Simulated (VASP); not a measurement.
Set up this calculation in VASP 6.6.1, as the native input.

| Item | Value |
| --- | --- |
| Task | single point |
| Functional | r2SCAN |
| Potentials or basis | VASP PAW PBE potentials, release 64 (Ta_pv, Ru_pv) |
| Cutoff | 520 eV |
| k mesh | 18 × 18 × 12 |
| Occupations | gaussian, width 0.15 eV |
| Spin | no spin polarisation |
| Dipole correction | no |
| Further INCAR settings | ALGO = Normal; EDIFF = 1e-06; NBANDS = 20 |

The system is TaRu.

```
CELL_PARAMETERS angstrom
1.68720 -2.34161 0.00000
1.68720 2.34161 0.00000
0.00000 0.00000 4.16242
ATOMIC_POSITIONS crystal
Ta 0.50000 0.50000 0.50000
Ru 0.00000 0.00000 0.00000
```

This cell differs from its parent crystal: strain +0.0200 x Voigt [1, 0, 0, 0, 0, 0].

One way to write it, as run:

POSCAR

```
TaRu
1.0
    1.6872044400     -2.3416130000      0.0000000000
    1.6872044400      2.3416130000      0.0000000000
    0.0000000000      0.0000000000      4.1624230000
Ta Ru
1 1
Direct
    0.5000000000      0.5000000000      0.5000000000
    0.0000000000      0.0000000000      0.0000000000
```

INCAR.step1

```
  ALGO = Normal
  EDIFF = 1E-4
  ENCUT = 520
  GGA = PE
  ISMEAR = 0
  LASPH = True
  LCHARG = False
  LREAL = False
  LWAVE = True
  NBANDS = 20
  NELM = 100
  PREC = Accurate
  SIGMA = 0.15
```

INCAR.step2

```
  ALGO = Normal
  EDIFF = 1E-6
  ENCUT = 520
  ISIF = 2
  ISMEAR = 0
  ISTART = 1
  LASPH = True
  LCHARG = False
  LMIXTAU = True
  LREAL = False
  LWAVE = False
  METAGGA = R2SCAN
  NBANDS = 20
  NELM = 100
  PREC = Accurate
  SIGMA = 0.15
```

KPOINTS

```
k-points
0
Gamma
  18 18 12
```

Potentials or basis: VASP PAW PBE potentials, release 64 (Ta_pv, Ru_pv).

Launch:

```bash
$ cat potpaw_PBE.64/Ta_pv/POTCAR potpaw_PBE.64/Ru_pv/POTCAR > POTCAR
$ cp INCAR.step1 INCAR
$ mpirun -np 1 vasp_std > vasp.out
$ cp INCAR.step2 INCAR
$ mpirun -np 1 vasp_std > vasp.out
```

Results of the run:

```
Pressure               : -8.8 GPa
Band gap on the k mesh : zero (an odd number of electrons rules out a gap without spin polarisation)
```

Caveat: the cell differs from its parent crystal (strain +0.0200 x Voigt [1, 0, 0, 0, 0, 0]); the cell stands under tension; the PAW data sets were made with another functional, which shifts forces and pressure a little; spin-orbit coupling is left out, which moves the levels of the heavy elements.

Run time: 9.4 min on 1 thread of Intel(R) Xeon(R) Platinum 8488C (Sapphire Rapids) (shared host), peak memory 0.5 GiB.
